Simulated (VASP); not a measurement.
# BeNi (Pm-3m) in VASP: notebook

The runs below take BeNi through elastic constants, with PBEsol.

Program: VASP 6.6.1. These are calculated values, not measurements. Logs are shortened: lines on timing, memory, paths and dates and some standing lists are left out, and cuts for length are marked.

## (1) The cell of the first run

Symmetry: Pm-3m, No. 221, cubic system. Conventional cell: a = 2.544 Å, b = 2.544 Å, c = 2.544 Å, α = 90.00°, β = 90.00°, γ = 90.00°. Be (site symmetry m-3m) has 8 Ni at 2.20 Å and 6 Be at 2.54 Å within 2.9 Å. Within 2.9 Å of Ni (site symmetry m-3m) lie 8 Be at 2.20 Å and 6 Ni at 2.54 Å.

## (2) Elastic constants, PBEsol

File INCAR:

```
PREC     = Accurate       # precision mode
ENCUT    = 600            # plane-wave cutoff, eV
EDIFF    = 1E-8           # SCF threshold, eV
ISMEAR   = -1             # smearing method
SIGMA    = 0.08           # smearing width, eV
LREAL    = False          # projectors in reciprocal space
LASPH    = True           # aspherical terms in the spheres
NELM     = 100            # most SCF steps
ALGO     = Normal         # electronic algorithm
ISIF     = 3              # what is computed and relaxed
LWAVE    = False          # write WAVECAR
LCHARG   = True           # write CHGCAR
GGA      = PS             # functional
NBANDS   = 13             # bands
IBRION   = 6              # ionic algorithm
NFREE    = 2            
POTIM    = 0.015          # step
NSW      = 1              # ionic steps
```

File KPOINTS:

```
Automatic mesh
0
Gamma
  18 18 18
```

File POSCAR:

```
BeNi
1.0
    2.5441843984      0.0000000000      0.0000000000
    0.0000000000      2.5441843984      0.0000000000
    0.0000000000      0.0000000000      2.5441843984
Be Ni
1 1
Direct
    0.0000000000      0.0000000000      0.0000000000
    0.5000000000      0.5000000000      0.5000000000
```

Potentials or basis: VASP PAW PBE potentials, release 64 (Be, Ni).

The run is started by

```console
> cat potpaw_PBE.64/Be/POTCAR potpaw_PBE.64/Ni/POTCAR > POTCAR
> mpirun -np 1 vasp_std > vasp.out
```

OUTCAR:

```text
PREC = Accurate
   ENCUT = 600
   EDIFF = 1E-8
   ISMEAR = -1
   LREAL = False
   LASPH = True
   NELM = 100
   ISIF = 3
   GGA = PS
   IBRION = 6
   NFREE = 2
   POTIM = 0.015
   NSW = 1

 ion  position               nearest neighbor table
   1  0.000  0.000  0.000-   2 2.20   2 2.20   2 2.20   2 2.20   2 2.20   2 2.20   2 2.20   2 2.20

   2  0.500  0.500  0.500-   1 2.20   1 2.20   1 2.20   1 2.20   1 2.20   1 2.20   1 2.20   1 2.20

  LATTYP: Found a simple cubic cell.
 ALAT       =     2.5441843984

  Lattice vectors:

 A1 = (   2.5441843984,   0.0000000000,   0.0000000000)
 A2 = (   0.0000000000,   2.5441843984,   0.0000000000)
 A3 = (   0.0000000000,   0.0000000000,   2.5441843984)

Analysis of symmetry for initial positions (statically):
=====================================================================
 Subroutine PRICEL returns:
 Original cell was already a primitive cell.

 Routine SETGRP: Setting up the symmetry group for a
 simple cubic supercell.

 Subroutine GETGRP returns: Found 48 space group operations
 (whereof 48 operations were pure point group operations)
 out of a pool of 48 trial point group operations.

The static configuration has the point symmetry O_h .

Analysis of symmetry for dynamics (positions and initial velocities):
=====================================================================
 Subroutine PRICEL returns:
 Original cell was already a primitive cell.

 Routine SETGRP: Setting up the symmetry group for a
 simple cubic supercell.

 Subroutine GETGRP returns: Found 48 space group operations
 (whereof 48 operations were pure point group operations)
 out of a pool of 48 trial point group operations.

The dynamic configuration has the point symmetry O_h .

 Subroutine INISYM returns: Found 48 space group operations
 (whereof 48 operations are pure point group operations),
 and found     1 'primitive' translations

----------------------------------------------------------------------------------------

                                     Primitive cell

  volume of cell :      16.4682

  direct lattice vectors                    reciprocal lattice vectors
     2.544184398  0.000000000  0.000000000     0.393053271  0.000000000  0.000000000
     0.000000000  2.544184398  0.000000000     0.000000000  0.393053271  0.000000000
     0.000000000  0.000000000  2.544184398     0.000000000  0.000000000  0.393053271

  length of vectors
     2.544184398  2.544184398  2.544184398     0.393053271  0.393053271  0.393053271

  position of ions in fractional coordinates (direct lattice)
     0.000000000  0.000000000  0.000000000
     0.500000000  0.500000000  0.500000000

  ion indices of the primitive-cell ions
   primitive index   ion index
                 1           1
                 2           2

----------------------------------------------------------------------------------------

 KPOINTS: Automatic mesh

Automatic generation of k-mesh.
 Grid dimensions read from file:
 generate k-points for:   18   18   18

 Generating k-lattice:

  Cartesian coordinates                     Fractional coordinates (reciprocal lattice)
     0.021836293  0.000000000  0.000000000     0.055555556  0.000000000  0.000000000
     0.000000000  0.021836293  0.000000000     0.000000000  0.055555556  0.000000000
     0.000000000  0.000000000  0.021836293     0.000000000  0.000000000  0.055555556

  Length of vectors
     0.021836293  0.021836293  0.021836293

  Shift w.r.t. Gamma in fractional coordinates (k-lattice)
     0.000000000  0.000000000  0.000000000

 Subroutine IBZKPT returns following result:
 ===========================================

 Found    220 irreducible k-points:
[... 101 lines left out ...]
  -------------------------------------------------------------------------------------
  Total        1.0449551      1.0449551      1.0449551     -0.0000000      0.0000000     -0.0000000
  in kB      101.6628904    101.6628904    101.6628904     -0.0000000      0.0000000     -0.0000000
  external PRESSURE =     101.6628904 kB  Pullay stress =       0.0000000 kB
[... 89 lines left out ...]
  FREE ENERGIE OF THE ION-ELECTRON SYSTEM (eV)
  ---------------------------------------------------
  free  energy   TOTEN  =       -11.0822309543 eV

  energy  without entropy=      -11.0648341880  energy(sigma->0) =      -11.07353257

 E-fermi :  10.0218     XC(G=0): -12.9648

 val. band max:       10.0181849731   @ k =   0.3333   0.1111   0.5000
 cond. band min:      10.0258311355   @ k =   0.4444   0.1667   0.5000
 fundamental gap:      0.0076461624
 Fermi energy:        10.0217824387

 k-point     1 :       0.0000    0.0000    0.0000
  band No.  band energies     occupation
      1      -0.9007      2.00000
      2       6.0074      2.00000
      3       6.0260      2.00000
      4       8.5504      2.00000
      5       8.5990      2.00000
      6       8.5990      2.00000
      7      17.0721      0.00000
      8      17.0721      0.00000
      9      17.6653      0.00000
     10      24.7461      0.00000
     11      25.0409      0.00000
     12      32.4403      0.00000
     13      39.7935      0.00000
[... 356 lines left out ...]
      2       5.7951      2.00000
      3       6.4171      2.00000
      4       7.5474      2.00000
      5       7.7885      2.00000
      6       8.5623      2.00000
      7      11.2980      0.00000
      8      18.7972      0.00000
      9      20.9506      0.00000
     10      26.4067      0.00000
     11      27.3935      0.00000
     12      31.0618      0.00000
     13      31.0632      0.00000

 [... further k-points ...]

[... ionic steps 4 to 14 ...]

--------------------------------------- Ionic step       15  -------------------------------------------

 number of electron      12.0000002 magnetization

------------------------ aborting loop because EDIFF is reached ----------------------------------------
[... 67 lines left out ...]
--------------------------------------- Ionic step       17  -------------------------------------------

 number of electron      12.0000004 magnetization

 Free energy of the ion-electron system (eV)
  ---------------------------------------------------
  ext. energy  EPLUGINS =         0.00000000
  ---------------------------------------------------
  free energy    TOTEN  =       -11.10056105 eV

  energy without entropy =      -11.08251257  energy(sigma->0) =      -11.09153681

 E-fermi :   9.8192     XC(G=0): -12.8877

 val. band max:        9.8171091933   @ k =   0.5000   0.2778   0.1111
 cond. band min:       9.8246173425   @ k =   0.1111   0.0000   0.5000
 fundamental gap:      0.0075081492
 Fermi energy:         9.8192134002

 k-point     1 :       0.0000    0.0000    0.0000
  band No.  band energies     occupation
      1      -0.9991      2.00000
      2       5.8940      2.00000
      3       5.8941      2.00000
      4       8.4013      2.00000
      5       8.4014      2.00000
      6       8.4014      2.00000
      7      17.0060      0.00000
      8      17.0060      0.00000
      9      17.0084      0.00000
     10      24.5679      0.00000
     11      24.5702      0.00000
     12      31.8586      0.00000
     13      39.3674      0.00000
[... 397 lines left out ...]
  FREE ENERGIE OF THE ION-ELECTRON SYSTEM (eV)
  ---------------------------------------------------
  free  energy   TOTEN  =       -11.1005610532 eV

  energy  without entropy=      -11.0825125690  energy(sigma->0) =      -11.09153681

 INTERNAL STRAIN TENSORS FROM STRAINED CELLS
 ============================================

 INTERNAL STRAIN TENSOR FOR ION    1 for displacements in x,y,z  (eV/Angst):
          X           Y           Z          XY          YZ          ZX
  --------------------------------------------------------------------------------
  x     0.00000     0.00000     0.00000     0.00000     0.00000    -0.00000
  y     0.00000     0.00000     0.00000     0.00000     0.00000     0.00000
  z     0.00000     0.00000     0.00000     0.00000     0.00000     0.00000

 INTERNAL STRAIN TENSORS FROM DISPLACED ATOMS
 ============================================

 INTERNAL STRAIN TENSOR FOR ION    1 for displacements in x,y,z  (eV/Angst):
          X           Y           Z          XY          YZ          ZX
  --------------------------------------------------------------------------------
  x     0.00000     0.00000     0.00000     0.00000     0.00000     0.00000
  y     0.00000     0.00000     0.00000     0.00000     0.00000     0.00000
  z     0.00000     0.00000     0.00000     0.00000     0.00000     0.00000

 INTERNAL STRAIN TENSOR FOR ION    2 for displacements in x,y,z  (eV/Angst):
          X           Y           Z          XY          YZ          ZX
  --------------------------------------------------------------------------------
  x     0.00000     0.00000     0.00000     0.00000     0.00000     0.00000
  y     0.00000     0.00000     0.00000     0.00000     0.00000     0.00000
  z     0.00000     0.00000     0.00000     0.00000     0.00000     0.00000

 Eigenvectors and eigenvalues of the dynamical matrix
 ----------------------------------------------------

   1 f  =   16.113685 THz   101.245270 2PiTHz  537.494679 cm-1    66.640817 meV
             X         Y         Z           dx          dy          dz
      0.000000  0.000000  0.000000     0.931054    0.000000    0.000000
      1.272092  1.272092  1.272092    -0.364881    0.000000    0.000000
[... 21 lines left out ...]
   6 f/i=    0.000295 THz     0.001854 2PiTHz    0.009842 cm-1     0.001220 meV
             X         Y         Z           dx          dy          dz
      0.000000  0.000000  0.000000     0.363181    0.035174   -0.000385
      1.272092  1.272092  1.272092     0.926718    0.089753   -0.000984

--------------------------------------------------------------------------------------------------------

 ELASTIC MODULI CONTR FROM IONIC RELAXATION (kBar)
 Direction    XX          YY          ZZ          XY          YZ          ZX
 --------------------------------------------------------------------------------
 XX           0.0000      0.0000      0.0000      0.0000      0.0000      0.0000
 YY           0.0000      0.0000      0.0000      0.0000      0.0000      0.0000
 ZZ           0.0000      0.0000      0.0000      0.0000      0.0000      0.0000
 XY           0.0000      0.0000      0.0000      0.0000      0.0000      0.0000
 YZ           0.0000      0.0000      0.0000      0.0000      0.0000      0.0000
 ZX           0.0000      0.0000      0.0000      0.0000      0.0000      0.0000
 --------------------------------------------------------------------------------

 TOTAL ELASTIC MODULI (kBar)
 Direction    XX          YY          ZZ          XY          YZ          ZX
 --------------------------------------------------------------------------------
 XX        2840.3164   1994.3537   1994.3537      0.0000      0.0000      0.0000
 YY        1994.3537   2840.3164   1994.3537     -0.0000     -0.0000     -0.0000
 ZZ        1994.3537   1994.3537   2840.3164      0.0000     -0.0000      0.0000
 XY           0.0000     -0.0000      0.0000   1686.6811      0.0000      0.0000
 YZ           0.0000     -0.0000     -0.0000      0.0000   1686.6811      0.0000
 ZX           0.0000     -0.0000      0.0000      0.0000      0.0000   1686.6811
 --------------------------------------------------------------------------------
```

It took 13 min on 1 thread of Intel Xeon 6975P-C (Granite Rapids), shared host; peak memory 0.8 GiB.

Results:

| Quantity | Value |
| --- | --- |
| Elastic constants C11, C12, C44 | 294, 210, 169 GPa |
| Voigt bulk modulus | 238 GPa |
| Highest phonon frequency at Γ | 537 cm⁻¹ |

Phonon frequencies in cm⁻¹ (negative: imaginary):
```
              q point        frequencies
(0.000, 0.000, 0.000)  0 0 0 537 537 537
```

Elastic tensor in Voigt notation (GPa, in the Cartesian axes of the cell as first typed):
```
294 210 210   0   0   0
210 294 210   0   0   0
210 210 294   0   0   0
  0   0   0 169   0   0
  0   0   0   0 169   0
  0   0   0   0   0 169
```

Clamped-ion elastic tensor (GPa):
```
294 210 210   0   0   0
210 294 210   0   0   0
210 210 294   0   0   0
  0   0   0 169   0   0
  0   0   0   0 169   0
  0   0   0   0   0 169
```

Note on the elastic constants: the cell is under a pressure of 10.2 GPa, the mean of the first three numbers on OUTCAR's first "in kB" line. By convention, VASP's IBRION = 6 tables give the curvature of the energy in logarithmic strain, while the moduli and stability follow from the slopes of stress against strain. In a stressed cell the two differ by the pressure in the nine constants of the upper-left block (C11, C12, …, C33). So 10.2 GPa was added to those nine, and the others, such as C44, are unchanged. That makes C11 294 GPa in place of 284, and the Voigt bulk modulus 238 GPa in place of 228. The table in the OUTCAR excerpt is as VASP printed it.

Caveat: the cell is under stress, which shifts elastic constants; the PAW data sets were made with another functional, which shifts forces and pressure a little.

(Continued in part 2 of 2.)
